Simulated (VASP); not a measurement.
A run of VASP 6.6.1:

The input INCAR:

```
SYSTEM = Sr
  GGA = PE
  PREC = Accurate
  ENCUT = 350
  EDIFF = 1E-5
  ALGO = Normal
  LREAL = .FALSE.
  LASPH = .TRUE.
  ISMEAR = 1
  SIGMA = 0.15
  ISYM = 0
  LWAVE = .FALSE.
  LCHARG = .FALSE.
  IBRION = 0
  SMASS = -2
  POTIM = 1
  NSW = 9
  NELMIN = 4
  KPAR = 2
```

File KPOINTS:

```
Automatic mesh
0
Gamma
  5 5 3
  0 0 0
```

The input POSCAR:

```
Sr
1.0
    3.0423500000      3.0423500000      0.0000000000
   -3.0423500000      3.0423500000      0.0000000000
    0.0000000000      0.0000000000      6.0847000000
Sr
2
Direct
   -0.0032869328      0.0032869328      0.0000000000
    0.5032869328      0.4967130672      0.5000000000

    0.0050000000   0.0000000000   0.0000000000
   -0.0050000000   0.0000000000   0.0000000000
```

Potentials or basis: VASP PAW PBE potentials, release 64 (Sr_sv).

The run is started by

```bash
$ cat potpaw_PBE.64/Sr_sv/POTCAR > POTCAR
$ mpirun -np 2 vasp_std > vasp.out
```

Hardware: 2 MPI ranks on Intel(R) Xeon(R) Platinum 8259CL CPU @ 2.50GHz (Skylake/Cascade Lake), on a shared host.

Problem. Estimate the wall time of this run.

Solution. Run time: 43 s on 2 MPI ranks on Intel(R) Xeon(R) Platinum 8259CL CPU @ 2.50GHz (Skylake/Cascade Lake), on a shared host, peak memory 0.21 GiB a rank. Counts: scf iterations 43, k points 38, ion steps 9.
